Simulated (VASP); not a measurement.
# RbAsO3 (Pm-3m) in VASP: notebook

RbAsO3 is run at these levels: PBEsol; tasks: single point.

Everything below comes from runs of VASP 6.6.1. Logs are shortened: lines on timing, memory, paths and dates and some standing lists are left out, and cuts for length are marked.

### Step 1. The cell of the first run

The structure is cubic, space group Pm-3m (No. 221). Conventional cell: a = 3.831 Å, b = 3.831 Å, c = 3.831 Å, α = 90.00°, β = 90.00°, γ = 90.00°. Rb (site symmetry m-3m) has 12 O at 2.71 Å and 8 As at 3.32 Å within 3.6 Å. As (site symmetry m-3m) has 6 O at 1.92 Å within 2.5 Å. Within 2.5 Å of O (site symmetry 4/mmm) lie 2 As at 1.92 Å.

### Step 2. Single point, PBEsol

INCAR reads:

```
PREC = Accurate
ENCUT = 600
EDIFF = 1E-6
ISMEAR = -1
SIGMA = 0.1
LREAL = F
LASPH = T
NELM = 120
ALGO = Normal
ISIF = 2
LWAVE = F
LCHARG = F
GGA = PS
NBANDS = 24
GGA_COMPAT = F
```

KPOINTS reads:

```
Automatic mesh
0
Gamma
  4 4 4
```

POSCAR reads:

```
RbAsO3
1.0
    3.8314319834      0.0000000000      0.0000000000
    0.0000000000      3.8314319834      0.0000000000
    0.0000000000      0.0000000000      3.8314319834
Rb As O
1 1 3
Direct
    0.0000000000      0.0000000000      0.0000000000
    0.5000000000      0.5000000000      0.5000000000
    0.5000000000      0.5000000000      0.0000000000
    0.5000000000      0.0000000000      0.5000000000
    0.0000000000      0.5000000000      0.5000000000
```

Potentials or basis: VASP PAW PBE potentials, release 64 (Rb_sv, As, O).

Launch:

```sh
> cat potpaw_PBE.64/Rb_sv/POTCAR potpaw_PBE.64/As/POTCAR potpaw_PBE.64/O/POTCAR > POTCAR
> mpirun -np 1 vasp_std > vasp.out
```

OUTCAR:

```text
PREC = Accurate
   ENCUT = 600
   EDIFF = 1E-6
   ISMEAR = -1
   LREAL = F
   LASPH = T
   NELM = 120
   ISIF = 2
   GGA = PS

 ion  position               nearest neighbor table
   1  0.000  0.000  0.000-   3 2.71   4 2.71   5 2.71   4 2.71   5 2.71   3 2.71   5 2.71   5 2.71
                             3 2.71   4 2.71   4 2.71   3 2.71   2 3.32   2 3.32   2 3.32   2 3.32
   2  0.500  0.500  0.500-   3 1.92   4 1.92   5 1.92   3 1.92   4 1.92   5 1.92   1 3.32   1 3.32
                             1 3.32   1 3.32   1 3.32   1 3.32   1 3.32   1 3.32
   3  0.500  0.500  0.000-   2 1.92   2 1.92   1 2.71   1 2.71   1 2.71   1 2.71
   4  0.500  0.000  0.500-   2 1.92   2 1.92   1 2.71   1 2.71   1 2.71   1 2.71
   5  0.000  0.500  0.500-   2 1.92   2 1.92   1 2.71   1 2.71   1 2.71   1 2.71

  LATTYP: Found a simple cubic cell.
 ALAT       =     3.8314319834

  Lattice vectors:

 A1 = (   3.8314319834,   0.0000000000,   0.0000000000)
 A2 = (   0.0000000000,   3.8314319834,   0.0000000000)
 A3 = (   0.0000000000,   0.0000000000,   3.8314319834)

Analysis of symmetry for initial positions (statically):
=====================================================================
 Subroutine PRICEL returns:
 Original cell was already a primitive cell.

 Routine SETGRP: Setting up the symmetry group for a
 simple cubic supercell.

 Subroutine GETGRP returns: Found 48 space group operations
 (whereof 48 operations were pure point group operations)
 out of a pool of 48 trial point group operations.

The static configuration has the point symmetry O_h .

Analysis of symmetry for dynamics (positions and initial velocities):
=====================================================================
 Subroutine PRICEL returns:
 Original cell was already a primitive cell.

 Routine SETGRP: Setting up the symmetry group for a
 simple cubic supercell.

 Subroutine GETGRP returns: Found 48 space group operations
 (whereof 48 operations were pure point group operations)
 out of a pool of 48 trial point group operations.

The dynamic configuration has the point symmetry O_h .

 Subroutine INISYM returns: Found 48 space group operations
 (whereof 48 operations are pure point group operations),
 and found     1 'primitive' translations

----------------------------------------------------------------------------------------

                                     Primitive cell

  volume of cell :      56.2449

  direct lattice vectors                    reciprocal lattice vectors
     3.831431983  0.000000000  0.000000000     0.260999022  0.000000000  0.000000000
     0.000000000  3.831431983  0.000000000     0.000000000  0.260999022  0.000000000
     0.000000000  0.000000000  3.831431983     0.000000000  0.000000000  0.260999022

  length of vectors
     3.831431983  3.831431983  3.831431983     0.260999022  0.260999022  0.260999022

  position of ions in fractional coordinates (direct lattice)
     0.000000000  0.000000000  0.000000000
     0.500000000  0.500000000  0.500000000
     0.500000000  0.500000000  0.000000000
     0.500000000  0.000000000  0.500000000
     0.000000000  0.500000000  0.500000000

  ion indices of the primitive-cell ions
   primitive index   ion index
                 1           1
                 2           2
                 3           3
                 4           4
                 5           5

----------------------------------------------------------------------------------------

 KPOINTS: Automatic mesh

Automatic generation of k-mesh.
 Grid dimensions read from file:
 generate k-points for:    4    4    4

 Generating k-lattice:

  Cartesian coordinates                     Fractional coordinates (reciprocal lattice)
     0.065249755  0.000000000  0.000000000     0.250000000  0.000000000  0.000000000
     0.000000000  0.065249755  0.000000000     0.000000000  0.250000000  0.000000000
     0.000000000  0.000000000  0.065249755     0.000000000  0.000000000  0.250000000

  Length of vectors
     0.065249755  0.065249755  0.065249755

  Shift w.r.t. Gamma in fractional coordinates (k-lattice)
     0.000000000  0.000000000  0.000000000

 Subroutine IBZKPT returns following result:
 ===========================================

 Found     10 irreducible k-points:

 Following reciprocal coordinates:
            Coordinates               Weight
  0.000000  0.000000  0.000000      1.000000
  0.250000  0.000000  0.000000      6.000000
  0.500000  0.000000  0.000000      3.000000
  0.250000  0.250000  0.000000     12.000000
  0.500000  0.250000  0.000000     12.000000
  0.500000  0.500000  0.000000      3.000000
  0.250000  0.250000  0.250000      8.000000
  0.500000  0.250000  0.250000     12.000000
  0.500000  0.500000  0.250000      6.000000
  0.500000  0.500000  0.500000      1.000000
   k-points           NKPTS =     10   k-points in BZ     NKDIM =     10   number of bands    NBANDS=     24
   number of dos      NEDOS =    301   number of ions     NIONS =      5
   total plane-waves  NPLWV =  32768
   dimension x,y,z NGX =    32 NGY =   32 NGZ =   32
   dimension x,y,z NGXF=    64 NGYF=   64 NGZF=   64
   ions per type =               1   1   3
   NGX,Y,Z   is equivalent  to a cutoff of  13.88, 13.88, 13.88 a.u.
   NGXF,Y,Z  is equivalent  to a cutoff of  27.77, 27.77, 27.77 a.u.
 SYSTEM =  unknown system
   PREC   = accura    normal or accurate (medium, high low for compatibility)
   ISTART =      0    job   : 0-new  1-cont  2-samecut
   ICHARG =      2    charge: 1-file 2-atom 10-const
   ISPIN  =      1    spin polarized calculation?
   LNONCOLLINEAR =      F non collinear calculations
   LSORBIT =      F    spin-orbit coupling
   LASPH  =      T    aspherical Exc in radial PAW
   ENCUT  =  600.0 eV  44.10 Ry    6.64 a.u.   7.65  7.65  7.65*2*pi/ulx,y,z
   NELM   =    120;   NELMIN=  2; NELMDL= -5     # of ELM steps
   EDIFF  = 0.1E-05   stopping-criterion for ELM
   LREAL  =      F    real-space projection
   EDIFFG = 0.1E-04   stopping-criterion for IOM
   NSW    =      0    number of steps for IOM
   IBRION =     -1    ionic relax: 0-MD 1-quasi-New 2-CG
   NFREE  =      0    steps in history (QN), initial steepest desc. (CG)
   ISIF   =      2    stress and relaxation
   ISYM   =      2    0-nonsym 1-usesym 2-fastsym
   POTIM  = 0.5000    time-step for ionic-motion
   TEBEG  =    0.0;   TEEND  =   0.0 temperature during run
   PSTRESS=    0.0 pullay stress
   NELECT =      32.0000    total number of electrons
   NUPDOWN=      -1.0000    fix difference up-down
   EMIN   =  10.00;   EMAX   =-10.00  energy-range for DOS
   EFERMI =   0.00;   METHOD = LEGACY
   ISMEAR =    -1;   SIGMA  =   0.10  broadening in eV -4-tet -1-fermi 0-gaus
   EFERMI_NEDOS =   21; number of points for ismear=-14 and -15
   IALGO  =     38    algorithm
   IMIX   =      4    mixing-type and parameters
     AMIX     =   0.40;   BMIX     =  1.00
     AMIX_MAG =   1.60;   BMIX_MAG =  1.00
  volume/ion in A,a.u.               =      11.25        75.91
  Fermi-wavevector in a.u.,A,eV,Ry     =   1.356533  2.563476 25.037194  1.840182
  Thomas-Fermi vector in A             =   2.483528
   LORBIT       =      0    0 simple, 1 ext, 2 COOP (PROOUT), +10 PAW based schemes
   GGA     = PS    functional components
   LHFCALC =     F    Hartree Fock is set to
   AEXX    =    0.0000 exact exchange contribution
   IVDW    =     0    specifies the selected vdW correction
   LEPSILON=     F    determine dielectric tensor
   LRPA    =     F    only Hartree local field effects (RPA)
 non-spin polarized calculation
  energy-cutoff  :      600.00
  volume of cell :       56.24
 maximum number of plane-waves:      1924
 NGX is ok and might be reduce to    32
   NGX = 15   NGY = 15   NGZ = 15

 number of electron      32.0000008 magnetization

 Free energy of the ion-electron system (eV)
  ---------------------------------------------------
  ext. energy  EPLUGINS =         0.00000000
  ---------------------------------------------------
  free energy    TOTEN  =       -27.11145010 eV

  energy without entropy =      -27.06849429  energy(sigma->0) =      -27.08997219

 E-fermi :   3.2853     XC(G=0): -11.6617

 val. band max:        3.2736103525   @ k =   0.5000   0.5000   0.2500
 cond. band min:       3.3015633458   @ k =   0.5000   0.5000   0.5000
 fundamental gap:      0.0279529933
 Fermi energy:         3.2853338049

 k-point     1 :       0.0000    0.0000    0.0000
  band No.  band energies     occupation
      1     -20.0328      2.00000
      2     -16.3165      2.00000
      3     -13.1416      2.00000
      4     -13.1416      2.00000
      5      -5.2459      2.00000
      6      -5.2459      2.00000
[... 16 lines left out ...]
     23      13.0042      0.00000
     24      15.3313      0.00000

 k-point     2 :       0.2500    0.0000    0.0000
  band No.  band energies     occupation
      1     -19.9017      2.00000
      2     -16.2358      2.00000
      3     -13.6822      2.00000
      4     -13.1222      2.00000
      5      -4.8841      2.00000
      6      -4.8841      2.00000
[... 16 lines left out ...]
     23      13.6701      0.00000
     24      14.1784      0.00000

 k-point     3 :       0.5000    0.0000    0.0000
  band No.  band energies     occupation
      1     -19.7586      2.00000
      2     -16.1317      2.00000
      3     -14.2142      2.00000
      4     -13.1027      2.00000
      5      -5.1127      2.00000
      6      -4.0145      2.00000
[... 16 lines left out ...]
     23      14.9936      0.00000
     24      15.6440      0.00000
[... 136 lines left out ...]
 k-point     9 :       0.5000    0.5000    0.2500
  band No.  band energies     occupation
      1     -19.5941      2.00000
      2     -14.6983      2.00000
      3     -14.3548      2.00000
      4     -14.3548      2.00000
      5      -9.1925      2.00000
      6      -4.8106      2.00000
[... 16 lines left out ...]
     23      15.3988      0.00000
     24      15.7640      0.00000

 k-point    10 :       0.5000    0.5000    0.5000
  band No.  band energies     occupation
      1     -19.5586      2.00000
      2     -14.2914      2.00000
      3     -14.2914      2.00000
      4     -14.2914      2.00000
      5     -10.4276      2.00000
      6      -5.2078      2.00000
[... 16 lines left out ...]
     23      15.0116      0.00000
     24      16.8861      0.00000

------------------------ aborting loop because EDIFF is reached ----------------------------------------

  FORCE on cell =-STRESS in cart. coord.  units (eV):
  Direction    XX          YY          ZZ          XY          YZ          ZX
  --------------------------------------------------------------------------------------
  -------------------------------------------------------------------------------------
  Total        1.5266468      1.5266468      1.5266468      0.0000000      0.0000000     -0.0000000
  in kB       43.4876356     43.4876356     43.4876356      0.0000000      0.0000000     -0.0000000
  external PRESSURE =      43.4876356 kB  Pullay stress =       0.0000000 kB

 VOLUME and BASIS-vectors are now :
 -----------------------------------------------------------------------------
  energy-cutoff  :      600.00
  volume of cell :       56.24
      direct lattice vectors                 reciprocal lattice vectors
     3.831431983  0.000000000  0.000000000     0.260999022  0.000000000  0.000000000
     0.000000000  3.831431983  0.000000000     0.000000000  0.260999022  0.000000000
     0.000000000  0.000000000  3.831431983     0.000000000  0.000000000  0.260999022

 POSITION                                       TOTAL-FORCE (eV/Angst)
 -----------------------------------------------------------------------------------
      0.00000      0.00000      0.00000         0.000000      0.000000      0.000000
      1.91572      1.91572      1.91572         0.000000      0.000000      0.000000
      1.91572      1.91572      0.00000         0.000000      0.000000      0.000000
      1.91572      0.00000      1.91572         0.000000      0.000000      0.000000
      0.00000      1.91572      1.91572         0.000000      0.000000      0.000000
 -----------------------------------------------------------------------------------
    total drift:                                0.000000     -0.000000     -0.000000

  FREE ENERGIE OF THE ION-ELECTRON SYSTEM (eV)
  ---------------------------------------------------
  free  energy   TOTEN  =       -27.1114500957 eV

  energy  without entropy=      -27.0684942878  energy(sigma->0) =      -27.08997219
```

It took 18 s on 1 thread of Intel Xeon 8259CL, shared host; peak memory 0.18 GiB.

Results:

- Free energy: -27.1115 eV
- Pressure: 4.3 GPa
- Band gap on the k mesh: zero (bands 16 and 17 overlap by 0.48 eV)

Caveat: the k points lie up to 0.41 Å⁻¹ apart, too coarse for converged energies and pressures of a metal; the PAW data sets were made with another functional, which shifts forces and pressure a little.

### Step 3. Single point, PBEsol

This run uses another cell than the first one, of 11.58 Å³/atom.

INCAR reads:

```
SYSTEM = RbAsO3
PREC = Accurate
ENCUT = 600
EDIFF = 1E-6
ISMEAR = -1
SIGMA = 0.1
LREAL = .False.
LASPH = .True.
NELM = 120
ALGO = Normal
ISIF = 2
LWAVE = .False.
LCHARG = .False.
GGA = PS
NBANDS = 24
GGA_COMPAT = .False.
```

KPOINTS reads:

```
Automatic mesh
0
Gamma
  4 4 4
  0 0 0
```

Edit POSCAR of step 2 so:

```diff
@@ -2,5 +2,5 @@
 1.0
-    3.8314319834      0.0000000000      0.0000000000
-    0.0000000000      3.8314319834      0.0000000000
-    0.0000000000      0.0000000000      3.8314319834
+    3.8680986322      0.0000000000      0.0000000000
+    0.0000000000      3.8680986322      0.0000000000
+    0.0000000000      0.0000000000      3.8680986322
 Rb As O
```

Potentials or basis: VASP PAW PBE potentials, release 64 (Rb_sv, As, O).

Launch:

```sh
> cat potpaw_PBE.64/Rb_sv/POTCAR potpaw_PBE.64/As/POTCAR potpaw_PBE.64/O/POTCAR > POTCAR
> mpirun -np 1 vasp_std > vasp.out
```

It took 20 s on 1 thread of Intel Xeon 8259CL, shared host; peak memory 0.18 GiB.

Results (log left out):

```yaml
Free_energy: -27.1385 eV
Pressure: 0.3 GPa
Band_gap_on_the_k_mesh: zero (bands 16 and 17 overlap by 0.49 eV)
```

Levels at points of the mesh, in eV from the Fermi level:
```csv
k point,band 12,band 13,band 14,band 15,band 16,band 17,band 18,band 19,band 20,band 21
"(0.00, 0.00, 0.00)",-1.13,-1.13,-1.13,-0.46,-0.46,-0.46,8.14,8.14,9.23,9.72
"(0.50, 0.00, 0.00)",-1.71,-1.25,-1.25,-1.25,-1.25,1.67,6.82,10.03,10.39,10.39
"(0.50, 0.50, 0.00)",-2.03,-2.03,-1.24,-1.24,-0.02,4.07,5.68,5.68,9.69,11.13
"(0.50, 0.50, 0.50)",-1.68,-1.68,0.03,0.03,0.03,4.26,4.26,4.26,6.30,11.62
```

Caveat: the k points lie up to 0.41 Å⁻¹ apart, too coarse for converged energies and pressures of a metal; the PAW data sets were made with another functional, which shifts forces and pressure a little.

(Continued in part 2 of 2.)
